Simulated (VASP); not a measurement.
# Hf4B4IrRh11 (a cell with a defect) in VASP: single point with PBEsol

Aim: the single point of Hf4B4IrRh11 (a cell with a defect) with PBEsol.

Program: VASP 6.6.1. These are calculated values, not measurements. Logs are shortened: lines on timing, memory, paths and dates and some standing lists are left out, and cuts for length are marked.

### Step 1. The cell of the first run

The cell holds a defect, 20 atoms: a = 8.191 Å, b = 8.191 Å, c = 4.095 Å, α = 90.00°, β = 90.00°, γ = 90.00°.

### Step 2. Single point, PBEsol

Contents of INCAR:

```
PREC = Accurate
ENCUT = 420
EDIFF = 1E-6
ISMEAR = -1
SIGMA = 0.05
LREAL = F
LASPH = T
NELM = 120
ALGO = Normal
ISIF = 2
LWAVE = F
LCHARG = T
GGA = PS
LELF = T
LVHAR = T
NBANDS = 129
GGA_COMPAT = F
```

Contents of KPOINTS:

```
Automatic mesh
0
Gamma
  2 2 3
```

Contents of POSCAR:

```
Hf4B4IrRh11
1.0
    8.1905255600      0.0000000000      0.0000000000
    0.0000000000      8.1905255600      0.0000000000
    0.0000000000      0.0000000000      4.0952627800
Hf B Rh Ir
4 4 11 1
Direct
   -0.0013116461      0.0000000000      0.0000000000
   -0.0006128340      0.5000000000      0.0000000000
    0.5013116461      0.0000000000      0.0000000000
    0.5006128340      0.5000000000      0.0000000000
    0.2500000000      0.2520839394      0.5000000000
    0.2500000000      0.7479160606      0.5000000000
    0.7500000000      0.2498357883      0.5000000000
    0.7500000000      0.7501642117      0.5000000000
   -0.0003738579      0.2492544757      0.5000000000
    0.2500000000      0.2474661131      0.0000000000
   -0.0003738579      0.7507455243      0.5000000000
    0.2500000000      0.7525338869      0.0000000000
    0.2500000000      0.5000000000      0.5000000000
    0.5003738579      0.2492544757      0.5000000000
    0.7500000000      0.2507027100      0.0000000000
    0.7500000000      0.0000000000      0.5000000000
    0.5003738579      0.7507455243      0.5000000000
    0.7500000000      0.7492972900      0.0000000000
    0.7500000000      0.5000000000      0.5000000000
    0.2500000000      0.0000000000      0.5000000000
```

Potentials or basis: VASP PAW PBE potentials, release 64 (Hf_pv, B, Rh_pv, Ir).

Command:

```console
$ cat potpaw_PBE.64/Hf_pv/POTCAR potpaw_PBE.64/B/POTCAR potpaw_PBE.64/Rh_pv/POTCAR potpaw_PBE.64/Ir/POTCAR > POTCAR
$ mpirun -np 1 vasp_std > vasp.out
```

OUTCAR:

```text
PREC = Accurate
   ENCUT = 420
   EDIFF = 1E-6
   ISMEAR = -1
   LREAL = F
   LASPH = T
   NELM = 120
   ISIF = 2
   GGA = PS

 ion  position               nearest neighbor table
   1  0.999  0.000  0.000-  16 2.89  16 2.89  10 2.89  12 2.89  11 2.89   9 2.89  11 2.89   9 2.89
                            18 2.89  15 2.89  20 2.90  20 2.90
   2  0.999  0.500  0.000-  15 2.89  18 2.89  19 2.89  19 2.89  13 2.90  13 2.90   9 2.90  11 2.90
                             9 2.90  11 2.90  10 2.91  12 2.91
   3  0.501  0.000  0.000-  16 2.89  16 2.89  10 2.89  12 2.89  17 2.89  14 2.89  14 2.89  17 2.89
                            18 2.89  15 2.89  20 2.90  20 2.90
   4  0.501  0.500  0.000-  15 2.89  18 2.89  19 2.89  19 2.89  13 2.90  13 2.90  14 2.90  14 2.90
                            17 2.90  17 2.90  10 2.91  12 2.91
   5  0.250  0.252  0.500-  13 2.03  10 2.05  10 2.05  14 2.05   9 2.05  20 2.06
   6  0.250  0.748  0.500-  13 2.03  12 2.05  12 2.05  17 2.05  11 2.05  20 2.06
   7  0.750  0.250  0.500-   9 2.04  14 2.04  16 2.05  15 2.05  15 2.05  19 2.05
   8  0.750  0.750  0.500-  11 2.04  17 2.04  16 2.05  18 2.05  18 2.05  19 2.05
   9  1.000  0.249  0.500-   7 2.04   5 2.05  16 2.89   1 2.89   1 2.89  20 2.89  15 2.89  15 2.89
                            19 2.90  10 2.90  10 2.90   2 2.90   2 2.90  13 2.90
  10  0.250  0.247  0.000-   5 2.05   5 2.05  20 2.88  20 2.88   1 2.89   3 2.89  14 2.90   9 2.90
                            14 2.90   9 2.90  13 2.91  13 2.91   2 2.91   4 2.91
  11  1.000  0.751  0.500-   8 2.04   6 2.05  16 2.89   1 2.89   1 2.89  20 2.89  18 2.89  18 2.89
                            19 2.90  12 2.90  12 2.90   2 2.90   2 2.90  13 2.90
  12  0.250  0.753  0.000-   6 2.05   6 2.05  20 2.88  20 2.88   1 2.89   3 2.89  17 2.90  11 2.90
                            17 2.90  11 2.90  13 2.91  13 2.91   2 2.91   4 2.91
  13  0.250  0.500  0.500-   5 2.03   6 2.03   2 2.90   4 2.90   2 2.90   4 2.90  14 2.90  17 2.90
                             9 2.90  11 2.90  10 2.91  12 2.91  10 2.91  12 2.91
  14  0.500  0.249  0.500-   7 2.04   5 2.05  16 2.89   3 2.89   3 2.89  20 2.89  15 2.89  15 2.89
                            19 2.90  10 2.90  10 2.90   4 2.90   4 2.90  13 2.90
  15  0.750  0.251  0.000-   7 2.05   7 2.05   2 2.89   4 2.89  19 2.89  19 2.89   3 2.89   1 2.89
                            14 2.89   9 2.89  14 2.89   9 2.89  16 2.90  16 2.90
  16  0.750  0.000  0.500-   7 2.05   8 2.05   1 2.89   3 2.89   1 2.89   3 2.89  14 2.89  17 2.89
                             9 2.89  11 2.89  15 2.90  18 2.90  15 2.90  18 2.90
  17  0.500  0.751  0.500-   8 2.04   6 2.05  16 2.89   3 2.89   3 2.89  20 2.89  18 2.89  18 2.89
                            19 2.90  12 2.90  12 2.90   4 2.90   4 2.90  13 2.90
  18  0.750  0.749  0.000-   8 2.05   8 2.05   2 2.89   4 2.89  19 2.89  19 2.89   3 2.89   1 2.89
                            17 2.89  11 2.89  17 2.89  11 2.89  16 2.90  16 2.90
  19  0.750  0.500  0.500-   7 2.05   8 2.05  15 2.89  18 2.89  15 2.89  18 2.89   2 2.89   4 2.89
                             2 2.89   4 2.89  14 2.90   9 2.90  17 2.90  11 2.90
  20  0.250  0.000  0.500-   5 2.06   6 2.06  10 2.88  12 2.88  10 2.88  12 2.88  14 2.89  17 2.89
                            11 2.89   9 2.89   1 2.90   3 2.90   1 2.90   3 2.90

  LATTYP: Found a simple tetragonal cell.
 ALAT       =     8.1905255600
 C/A-ratio  =     0.5000000000

  Lattice vectors:

 A1 = (   8.1905255600,   0.0000000000,   0.0000000000)
 A2 = (   0.0000000000,   8.1905255600,   0.0000000000)
 A3 = (   0.0000000000,   0.0000000000,   4.0952627800)

Analysis of symmetry for initial positions (statically):
=====================================================================
 Subroutine PRICEL returns:
 Original cell was already a primitive cell.

 Routine SETGRP: Setting up the symmetry group for a
 simple tetragonal supercell.

 Subroutine GETGRP returns: Found  8 space group operations
 (whereof  4 operations were pure point group operations)
 out of a pool of 16 trial point group operations.

The static configuration has the point symmetry C_2v.
 The point group associated with its full space group is D_2h.

Analysis of symmetry for dynamics (positions and initial velocities):
=====================================================================
 Subroutine PRICEL returns:
 Original cell was already a primitive cell.

 Routine SETGRP: Setting up the symmetry group for a
 simple tetragonal supercell.

 Subroutine GETGRP returns: Found  8 space group operations
 (whereof  4 operations were pure point group operations)
 out of a pool of 16 trial point group operations.

The dynamic configuration has the point symmetry C_2v.
 The point group associated with its full space group is D_2h.

 Subroutine INISYM returns: Found  8 space group operations
 (whereof  4 operations are pure point group operations),
 and found     1 'primitive' translations

----------------------------------------------------------------------------------------

                                     Primitive cell

  volume of cell :     274.7295

  direct lattice vectors                    reciprocal lattice vectors
     8.190525560  0.000000000  0.000000000     0.122092287  0.000000000  0.000000000
     0.000000000  8.190525560  0.000000000     0.000000000  0.122092287  0.000000000
     0.000000000  0.000000000  4.095262780     0.000000000  0.000000000  0.244184575

  length of vectors
     8.190525560  8.190525560  4.095262780     0.122092287  0.122092287  0.244184575

  position of ions in fractional coordinates (direct lattice)
     0.998688354  0.000000000  0.000000000
     0.999387166  0.500000000  0.000000000
     0.501311646  0.000000000  0.000000000
     0.500612834  0.500000000  0.000000000
     0.250000000  0.252083939  0.500000000
     0.250000000  0.747916061  0.500000000
[... 12 lines left out ...]
     0.750000000  0.500000000  0.500000000
     0.250000000  0.000000000  0.500000000

  ion indices of the primitive-cell ions
   primitive index   ion index
                 1           1
                 2           2
                 3           3
                 4           4
                 5           5
                 6           6
[... 12 lines left out ...]
                19          19
                20          20

----------------------------------------------------------------------------------------

 KPOINTS: Automatic mesh

Automatic generation of k-mesh.
 Grid dimensions read from file:
 generate k-points for:    2    2    3

 Generating k-lattice:

  Cartesian coordinates                     Fractional coordinates (reciprocal lattice)
     0.061046144  0.000000000  0.000000000     0.500000000  0.000000000  0.000000000
     0.000000000  0.061046144  0.000000000     0.000000000  0.500000000  0.000000000
     0.000000000  0.000000000  0.081394858     0.000000000  0.000000000  0.333333333

  Length of vectors
     0.061046144  0.061046144  0.081394858

  Shift w.r.t. Gamma in fractional coordinates (k-lattice)
     0.000000000  0.000000000  0.000000000

 Subroutine IBZKPT returns following result:
 ===========================================

 Found      8 irreducible k-points:

 Following reciprocal coordinates:
            Coordinates               Weight
  0.000000  0.000000  0.000000      1.000000
  0.500000  0.000000  0.000000      1.000000
  0.000000  0.500000  0.000000      1.000000
  0.500000  0.500000  0.000000      1.000000
  0.000000  0.000000  0.333333      2.000000
  0.500000  0.000000  0.333333      2.000000
  0.000000  0.500000  0.333333      2.000000
  0.500000  0.500000  0.333333      2.000000
   k-points           NKPTS =      8   k-points in BZ     NKDIM =      8   number of bands    NBANDS=    129
   number of dos      NEDOS =    301   number of ions     NIONS =     20
   total plane-waves  NPLWV =  87808
   dimension x,y,z NGX =    56 NGY =   56 NGZ =   28
   dimension x,y,z NGXF=   112 NGYF=  112 NGZF=   56
   ions per type =               4   4  11   1
   NGX,Y,Z   is equivalent  to a cutoff of  11.37, 11.37, 11.37 a.u.
   NGXF,Y,Z  is equivalent  to a cutoff of  22.73, 22.73, 22.73 a.u.
 SYSTEM =  unknown system
   PREC   = accura    normal or accurate (medium, high low for compatibility)
   ISTART =      0    job   : 0-new  1-cont  2-samecut
   ICHARG =      2    charge: 1-file 2-atom 10-const
   ISPIN  =      1    spin polarized calculation?
   LNONCOLLINEAR =      F non collinear calculations
   LSORBIT =      F    spin-orbit coupling
   LASPH  =      T    aspherical Exc in radial PAW
   ENCUT  =  420.0 eV  30.87 Ry    5.56 a.u.  13.69 13.69  6.84*2*pi/ulx,y,z
   NELM   =    120;   NELMIN=  2; NELMDL= -5     # of ELM steps
   EDIFF  = 0.1E-05   stopping-criterion for ELM
   LREAL  =      F    real-space projection
   EDIFFG = 0.1E-04   stopping-criterion for IOM
   NSW    =      0    number of steps for IOM
   IBRION =     -1    ionic relax: 0-MD 1-quasi-New 2-CG
   NFREE  =      0    steps in history (QN), initial steepest desc. (CG)
   ISIF   =      2    stress and relaxation
   ISYM   =      2    0-nonsym 1-usesym 2-fastsym
   POTIM  = 0.5000    time-step for ionic-motion
   TEBEG  =    0.0;   TEEND  =   0.0 temperature during run
   PSTRESS=    0.0 pullay stress
   NELECT =     226.0000    total number of electrons
   NUPDOWN=      -1.0000    fix difference up-down
   EMIN   =  10.00;   EMAX   =-10.00  energy-range for DOS
   EFERMI =   0.00;   METHOD = LEGACY
   ISMEAR =    -1;   SIGMA  =   0.05  broadening in eV -4-tet -1-fermi 0-gaus
   EFERMI_NEDOS =   21; number of points for ismear=-14 and -15
   IALGO  =     38    algorithm
   IMIX   =      4    mixing-type and parameters
     AMIX     =   0.40;   BMIX     =  1.00
     AMIX_MAG =   1.60;   BMIX_MAG =  1.00
  volume/ion in A,a.u.               =      13.74        92.70
  Fermi-wavevector in a.u.,A,eV,Ry     =   1.533943  2.898732 32.014249  2.352981
  Thomas-Fermi vector in A             =   2.640940
   LORBIT       =      0    0 simple, 1 ext, 2 COOP (PROOUT), +10 PAW based schemes
   GGA     = PS    functional components
   LHFCALC =     F    Hartree Fock is set to
   AEXX    =    0.0000 exact exchange contribution
   IVDW    =     0    specifies the selected vdW correction
   LEPSILON=     F    determine dielectric tensor
   LRPA    =     F    only Hartree local field effects (RPA)
 non-spin polarized calculation
  energy-cutoff  :      420.00
  volume of cell :      274.73
 maximum number of plane-waves:      5397
 NGX is ok and might be reduce to    56
   NGX = 27   NGY = 27   NGZ = 13

 number of electron     226.0000187 magnetization

 Free energy of the ion-electron system (eV)
  ---------------------------------------------------
  ext. energy  EPLUGINS =         0.00000000
  ---------------------------------------------------
  free energy    TOTEN  =      -185.01759023 eV

  energy without entropy =     -184.97498341  energy(sigma->0) =     -184.99628682

 E-fermi :   9.5612     XC(G=0): -13.2428

 val. band max:        9.5513489835   @ k =   0.5000   0.0000   0.0000
 cond. band min:      10.2554368442   @ k =   0.0000   0.0000   0.3333
 fundamental gap:      0.7040878607
 Fermi energy:         9.5612359131

 k-point     1 :       0.0000    0.0000    0.0000
  band No.  band energies     occupation
      1     -37.5110      2.00000
      2     -37.4424      2.00000
      3     -37.4380      2.00000
      4     -37.4307      2.00000
      5     -37.4276      2.00000
      6     -37.4152      2.00000
[... 117 lines left out ...]
    124      11.4574      0.00000
    125      11.4730      0.00000

 k-point     2 :       0.5000    0.0000    0.0000
  band No.  band energies     occupation
      1     -37.4924      2.00000
      2     -37.4827      2.00000
      3     -37.4371      2.00000
      4     -37.4302      2.00000
      5     -37.4156      2.00000
      6     -37.4112      2.00000
[... 885 lines left out ...]
    124      10.9587      0.00000
    125      11.0485      0.00000
 [bands above 125 left out]

------------------------ aborting loop because EDIFF is reached ----------------------------------------

  FORCE on cell =-STRESS in cart. coord.  units (eV):
  Direction    XX          YY          ZZ          XY          YZ          ZX
  --------------------------------------------------------------------------------------
  -------------------------------------------------------------------------------------
  Total       -5.4013449     -5.3262725     -5.1549825      0.0000000      0.0000000      0.0000000
  in kB      -31.4997553    -31.0619453    -30.0630099      0.0000000      0.0000000      0.0000000
  external PRESSURE =     -30.8749035 kB  Pullay stress =       0.0000000 kB

 VOLUME and BASIS-vectors are now :
 -----------------------------------------------------------------------------
  energy-cutoff  :      420.00
  volume of cell :      274.73
      direct lattice vectors                 reciprocal lattice vectors
     8.190525560  0.000000000  0.000000000     0.122092287  0.000000000  0.000000000
     0.000000000  8.190525560  0.000000000     0.000000000  0.122092287  0.000000000
     0.000000000  0.000000000  4.095262780     0.000000000  0.000000000  0.244184575

 POSITION                                       TOTAL-FORCE (eV/Angst)
 -----------------------------------------------------------------------------------
      8.17978      0.00000      0.00000         0.034523      0.000000      0.000000
      8.18551      4.09526      0.00000        -0.015183      0.000000      0.000000
      4.10601      0.00000      0.00000        -0.034523      0.000000      0.000000
      4.10028      4.09526      0.00000         0.015183      0.000000      0.000000
      2.04763      2.06470      2.04763        -0.000000      0.108438      0.000000
      2.04763      6.12583      2.04763        -0.000000     -0.108438      0.000000
[... 12 lines left out ...]
      6.14289      4.09526      2.04763        -0.000000      0.000000      0.000000
      2.04763      0.00000      2.04763        -0.000000      0.000000      0.000000
 -----------------------------------------------------------------------------------
    total drift:                                0.000000     -0.000000     -0.000000

  FREE ENERGIE OF THE ION-ELECTRON SYSTEM (eV)
  ---------------------------------------------------
  free  energy   TOTEN  =      -185.0175902290 eV

  energy  without entropy=     -184.9749834057  energy(sigma->0) =     -184.99628682
```

Wall time 8.3 min (1 thread of Intel Xeon Platinum 8259CL at 2.50GHz (Skylake/Cascade Lake), shared host); peak memory 0.38 GiB.

What came out:

```
Free energy            : -185.0176 eV
Pressure               : -3.1 GPa
Largest force          : 0.108 eV/Å
Band gap on the k mesh : zero (bands 113 and 114 overlap by 0.07 eV)
```

Forces in eV/Å, atoms in the order of the input:
```
Hf   0.035  0.000  0.000
Hf  -0.015  0.000  0.000
Hf  -0.035  0.000  0.000
Hf   0.015  0.000  0.000
B    0.000  0.108  0.000
B    0.000 -0.108  0.000
B    0.000 -0.003  0.000
B    0.000  0.003  0.000
Rh  -0.005  0.035  0.000
Rh   0.000  0.021  0.000
Rh  -0.005 -0.035  0.000
Rh   0.000 -0.021  0.000
Rh   0.000  0.000  0.000
Rh   0.005  0.035  0.000
Rh   0.000  0.050  0.000
Rh   0.000  0.000  0.000
Rh   0.005 -0.035  0.000
Rh   0.000 -0.050  0.000
Rh   0.000  0.000  0.000
Ir   0.000  0.000  0.000
```

Caveat: the k points lie up to 0.51 Å⁻¹ apart; the PAW data sets were made with another functional, which shifts forces and pressure a little; spin-orbit coupling is left out, which moves the levels of the heavy elements.
